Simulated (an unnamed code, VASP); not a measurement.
One calculation of CaGaSiH, two programs

```
Ca Ga Si H
1.0
     4.09110    0.00000    0.00000
    -2.04555    3.54300    0.00000
     0.00000    0.00000    4.76280
Ca Ga Si H
1 1 1 1
Direct
  0.33333 0.66667 0.00000
  0.00000 0.00000 0.55680
  0.66667 0.33333 0.43370
  0.00000 0.00000 0.92500
```

Alike in both runs: task single point; functional LDA; k mesh 6 × 6 × 4; occupations gaussian, width 0.1 eV; no spin polarisation.

|  | VASP | unnamed code |
| --- | --- | --- |
| version | VASP 6.6.1 | unnamed code |
| potentials or method | VASP PAW LDA potentials, release 64 (Ca_sv, Ga_d, Si, H) | scalar-relativistic, plane waves, PAW |
| plane-wave cutoff (eV) | 520 | 420 |
| valence electrons in the cell | 28 | 28 |

|  | VASP | unnamed code | unnamed code less VASP |
| --- | --- | --- | --- |
| gap on the k mesh at the Fermi level (eV) | 0.11 | 0.11 | 0.000 |
| least direct gap on the mesh (eV) | 1.25 | 1.23 | -0.023 |
| pressure (GPa) | -4.3 | -4.5 | -0.14 |
| largest component of the traceless stress (GPa) | 0.25 | 0.30 | +0.045 |
| rms of the force components (eV/Å) | 0.015 | 0.016 | +0.0003 |

Atom by atom the forces differ by 0.003 eV/Å (rms over components).

A k mesh can miss the band edges. LDA gaps usually lie below the measured ones, often by a third to a half.
